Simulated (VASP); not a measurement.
# KMgH3 in VASP: notebook, part 2 of 2

VASP 6.6.1. Earlier steps stand in the parts before.

## (3) Single point, r2SCAN (strain +0.080 along x and y, +0.080 along z)

File POSCAR:

```
KMgH3
1.0
    4.3470000000      0.0000000000      0.0000000000
    0.0000000000      4.3470000000      0.0000000000
    0.0000000000      0.0000000000      4.3470000000
K Mg H
1 1 3
Direct
    0.0000000000      0.0000000000      0.0000000000
    0.5000000000      0.5000000000      0.5000000000
    0.0000000000      0.5000000000      0.5000000000
    0.5000000000      0.0000000000      0.5000000000
    0.5000000000      0.5000000000      0.0000000000
```

File INCAR.step1:

```
PREC = Accurate ; ENCUT = 520
ISMEAR = 0 ; SIGMA = 0.05
LREAL = F ; LASPH = T
NELM = 60 ; NBANDS = 15
GGA = PE ; ALGO = Normal
EDIFF = 1E-4 ; LWAVE = T
LCHARG = F
```

File INCAR.step2:

```
PREC = Accurate ; ENCUT = 520
EDIFF = 1E-6 ; ISMEAR = 0
SIGMA = 0.05 ; LREAL = F
LASPH = T ; NELM = 60
ALGO = Normal ; ISIF = 2
LWAVE = F ; LCHARG = T
METAGGA = R2SCAN ; LMIXTAU = T
LELF = T ; LVHAR = T
NBANDS = 15 ; ISTART = 1
```

File KPOINTS:

```
regular mesh
0
Gamma
  6 6 6
```

Potentials or basis: VASP PAW PBE potentials, release 64 (K_sv, Mg, H).

Started as:

```console
$ cat potpaw_PBE.64/K_sv/POTCAR potpaw_PBE.64/Mg/POTCAR potpaw_PBE.64/H/POTCAR > POTCAR
$ cp INCAR.step1 INCAR
$ mpirun -np 1 vasp_std > vasp.out
$ cp INCAR.step2 INCAR
$ mpirun -np 1 vasp_std > vasp.out
```

OUTCAR:

```text
PREC = Accurate
   ENCUT = 520
   EDIFF = 1E-6
   ISMEAR = 0
   LREAL = F
   LASPH = T
   NELM = 60
   ISIF = 2
   METAGGA = R2SCAN
   ISTART = 1

 ion  position               nearest neighbor table
   1  0.000  0.000  0.000-
   2  0.500  0.500  0.500-   3 2.17   4 2.17   5 2.17   5 2.17   4 2.17   3 2.17
   3  0.000  0.500  0.500-   2 2.17   2 2.17
   4  0.500  0.000  0.500-   2 2.17   2 2.17
   5  0.500  0.500  0.000-   2 2.17   2 2.17

  LATTYP: Found a simple cubic cell.
 ALAT       =     4.3470000000

  Lattice vectors:

 A1 = (   4.3470000000,   0.0000000000,   0.0000000000)
 A2 = (   0.0000000000,   4.3470000000,   0.0000000000)
 A3 = (   0.0000000000,   0.0000000000,   4.3470000000)

Analysis of symmetry for initial positions (statically):
=====================================================================
 Subroutine PRICEL returns:
 Original cell was already a primitive cell.

 Routine SETGRP: Setting up the symmetry group for a
 simple cubic supercell.

 Subroutine GETGRP returns: Found 48 space group operations
 (whereof 48 operations were pure point group operations)
 out of a pool of 48 trial point group operations.

The static configuration has the point symmetry O_h .

Analysis of symmetry for dynamics (positions and initial velocities):
=====================================================================
 Subroutine PRICEL returns:
 Original cell was already a primitive cell.

 Routine SETGRP: Setting up the symmetry group for a
 simple cubic supercell.

 Subroutine GETGRP returns: Found 48 space group operations
 (whereof 48 operations were pure point group operations)
 out of a pool of 48 trial point group operations.

The dynamic configuration has the point symmetry O_h .

 Subroutine INISYM returns: Found 48 space group operations
 (whereof 48 operations are pure point group operations),
[... 127 lines left out ...]
   LRPA    =     F    only Hartree local field effects (RPA)
 non-spin polarized calculation
 Gauss-broadening in eV      SIGMA  =   0.05
  energy-cutoff  :      520.00
  volume of cell :       82.14
 maximum number of plane-waves:      2272
   NGX = 17   NGY = 17   NGZ = 17

 number of electron      13.9999998 magnetization

 Free energy of the ion-electron system (eV)
  ---------------------------------------------------
  ext. energy  EPLUGINS =         0.00000000
  ---------------------------------------------------
  free energy    TOTEN  =       -21.89451944 eV

  energy without entropy =      -21.89451944  energy(sigma->0) =      -21.89451944

 E-fermi :  -1.0742     XC(G=0):  -7.8602

 val. band max:       -1.3252080573   @ k =   0.5000   0.0000   0.0000
 cond. band min:       0.9978285536   @ k =   0.5000   0.5000   0.5000
 fundamental gap:      2.3230366109
 Fermi energy:        -1.0742351491

 k-point     1 :       0.0000    0.0000    0.0000
  band No.  band energies     occupation
      1     -31.7701      2.00000
      2     -14.4608      2.00000
      3     -14.4608      2.00000
      4     -14.4608      2.00000
      5      -6.0147      2.00000
      6      -1.6144      2.00000
      7      -1.6144      2.00000
      8       4.3612      0.00000
      9       4.3612      0.00000
     10       4.3612      0.00000
     11       6.9865      0.00000
     12       6.9865      0.00000
     13       7.6748      0.00000
     14       8.0033      0.00000
[... 329 lines left out ...]
      2     -14.5209      2.00000
      3     -14.5209      2.00000
      4     -14.5209      2.00000
      5      -3.0300      2.00000
      6      -3.0300      2.00000
      7      -3.0300      2.00000
      8       0.9978      0.00000
      9       4.3749      0.00000
     10       4.3749      0.00000
     11       4.3749      0.00000
     12       8.7156      0.00000
     13       8.7766      0.00000
     14       8.7766      0.00000
     15       8.7766      0.00000

------------------------ aborting loop because EDIFF is reached ----------------------------------------

  FORCE on cell =-STRESS in cart. coord.  units (eV):
  Direction    XX          YY          ZZ          XY          YZ          ZX
  --------------------------------------------------------------------------------------
  -------------------------------------------------------------------------------------
  Total       -3.1694611     -3.1694611     -3.1694611      0.0000000     -0.0000000      0.0000000
  in kB      -61.8197283    -61.8197283    -61.8197283      0.0000000     -0.0000000      0.0000000
  external PRESSURE =     -61.8197283 kB  Pullay stress =       0.0000000 kB

 VOLUME and BASIS-vectors are now :
 -----------------------------------------------------------------------------
  energy-cutoff  :      520.00
  volume of cell :       82.14
      direct lattice vectors                 reciprocal lattice vectors
     4.347000000  0.000000000  0.000000000     0.230043708  0.000000000  0.000000000
     0.000000000  4.347000000  0.000000000     0.000000000  0.230043708  0.000000000
     0.000000000  0.000000000  4.347000000     0.000000000  0.000000000  0.230043708

 POSITION                                       TOTAL-FORCE (eV/Angst)
 -----------------------------------------------------------------------------------
      0.00000      0.00000      0.00000         0.000000      0.000000      0.000000
      2.17350      2.17350      2.17350         0.000000      0.000000      0.000000
      0.00000      2.17350      2.17350         0.000000      0.000000      0.000000
      2.17350      0.00000      2.17350         0.000000      0.000000      0.000000
      2.17350      2.17350      0.00000         0.000000      0.000000      0.000000
 -----------------------------------------------------------------------------------
    total drift:                                0.000000     -0.000000      0.000000

  FREE ENERGIE OF THE ION-ELECTRON SYSTEM (eV)
  ---------------------------------------------------
  free  energy   TOTEN  =       -21.8945194410 eV

  energy  without entropy=      -21.8945194410  energy(sigma->0) =      -21.89451944
```

Wall time 2.1 min (1 thread of Intel Xeon (Emerald Rapids), shared host); peak memory 0.2 GiB.

Results:

```
Free energy            : -21.8945 eV
Pressure               : -6.2 GPa
Band gap on the k mesh : 2.32 eV (least direct gap 4.03 eV)
```

Caveat: the cell differs from its parent crystal (strain +0.080 along x and y, +0.080 along z); the cell stands under tension; the PAW data sets were made with another functional, which shifts forces and pressure a little.

## (4) Single point, r2SCAN (strain +0.000 along x and y, -0.040 along z)

Edit POSCAR of step 3 so:

```diff
@@ -2,5 +2,5 @@
 1.0
-    4.3470000000      0.0000000000      0.0000000000
-    0.0000000000      4.3470000000      0.0000000000
-    0.0000000000      0.0000000000      4.3470000000
+    4.0250000000      0.0000000000      0.0000000000
+    0.0000000000      4.0250000000      0.0000000000
+    0.0000000000      0.0000000000      3.8640000000
 K Mg H
```

File INCAR.step1:

```
  PREC = Accurate
  ENCUT = 520
  ISMEAR = 0
  SIGMA = 0.05
  LREAL = F
  LASPH = T
  NELM = 60
  NBANDS = 15
  GGA = PE
  ALGO = Normal
  EDIFF = 1E-4
  LWAVE = T
  LCHARG = F
```

File INCAR.step2:

```
  PREC = Accurate
  ENCUT = 520
  EDIFF = 1E-6
  ISMEAR = 0
  SIGMA = 0.05
  LREAL = F
  LASPH = T
  NELM = 60
  ALGO = Normal
  ISIF = 2
  LWAVE = F
  LCHARG = T
  METAGGA = R2SCAN
  LMIXTAU = T
  LELF = T
  LVHAR = T
  NBANDS = 15
  ISTART = 1
```

File KPOINTS:

```
Automatic mesh
0
Gamma
  6 6 6
```

Started as:

```console
$ cat potpaw_PBE.64/K_sv/POTCAR potpaw_PBE.64/Mg/POTCAR potpaw_PBE.64/H/POTCAR > POTCAR
$ cp INCAR.step1 INCAR
$ mpirun -np 1 vasp_std > vasp.out
$ cp INCAR.step2 INCAR
$ mpirun -np 1 vasp_std > vasp.out
```

It took 3.3 min on 1 thread of Intel Xeon 8481C, shared host; peak memory 0.2 GiB.

Results (log left out):

```yaml
Free_energy: -22.3130 eV
Pressure: 0.5 GPa
Band_gap_on_the_k_mesh: 3.23 eV (least direct gap 5.32 eV)
```

Stress tensor (GPa, compression positive):
```
-0.26  0.00  0.00
 0.00 -0.26  0.00
 0.00  0.00  2.04
```

Levels at points of the mesh, in eV from the valence-band top:
```csv
k point,band 4,band 5,band 6,band 7,band 8,band 9,band 10,band 11
"(0.00, 0.00, 0.00)",-12.74,-5.60,-0.54,-0.39,6.42,6.42,7.08,8.69
"(0.50, 0.00, 0.00)",-12.72,-3.95,-2.76,0.00,5.89,6.50,6.53,8.63
"(0.50, 0.50, 0.00)",-12.70,-3.07,-1.93,-1.93,4.30,7.24,7.95,7.95
"(0.00, 0.00, 0.50)",-12.74,-3.68,-2.83,-0.01,6.00,6.00,6.55,8.43
"(0.50, 0.00, 0.50)",-12.72,-2.82,-2.07,-1.85,4.31,7.11,7.48,7.60
"(0.50, 0.50, 0.50)",-12.89,-2.22,-2.09,-2.09,3.23,6.40,6.40,6.61
```

Caveat: the cell differs from its parent crystal (strain +0.000 along x and y, -0.040 along z); the PAW data sets were made with another functional, which shifts forces and pressure a little.

## (5) Overview

| cell | gap on the mesh (eV) | pressure (GPa) |
| --- | --- | --- |
| a = 3.864, b = 3.864, c = 3.703 Å, 5 atoms | 3.73 | 6.7 |
| a = 4.347 Å, 5 atoms | 2.32 | -6.2 |
| a = 4.025, b = 4.025, c = 3.864 Å, 5 atoms | 3.23 | 0.5 |

Alike in all rows: task single point; level r2SCAN; potentials or basis VASP PAW PBE potentials, release 64 (K_sv, Mg, H); no spin polarisation; k mesh 6 × 6 × 6; cutoff (eV) 520; smearing gaussian 0.05 eV.

Caveats: the PAW data sets were made with another functional, which shifts forces and pressure a little; the cell stands under pressure (at least some runs); the cell stands under tension (at least some runs).

Absolute energies hang on the potentials; compare differences alone.
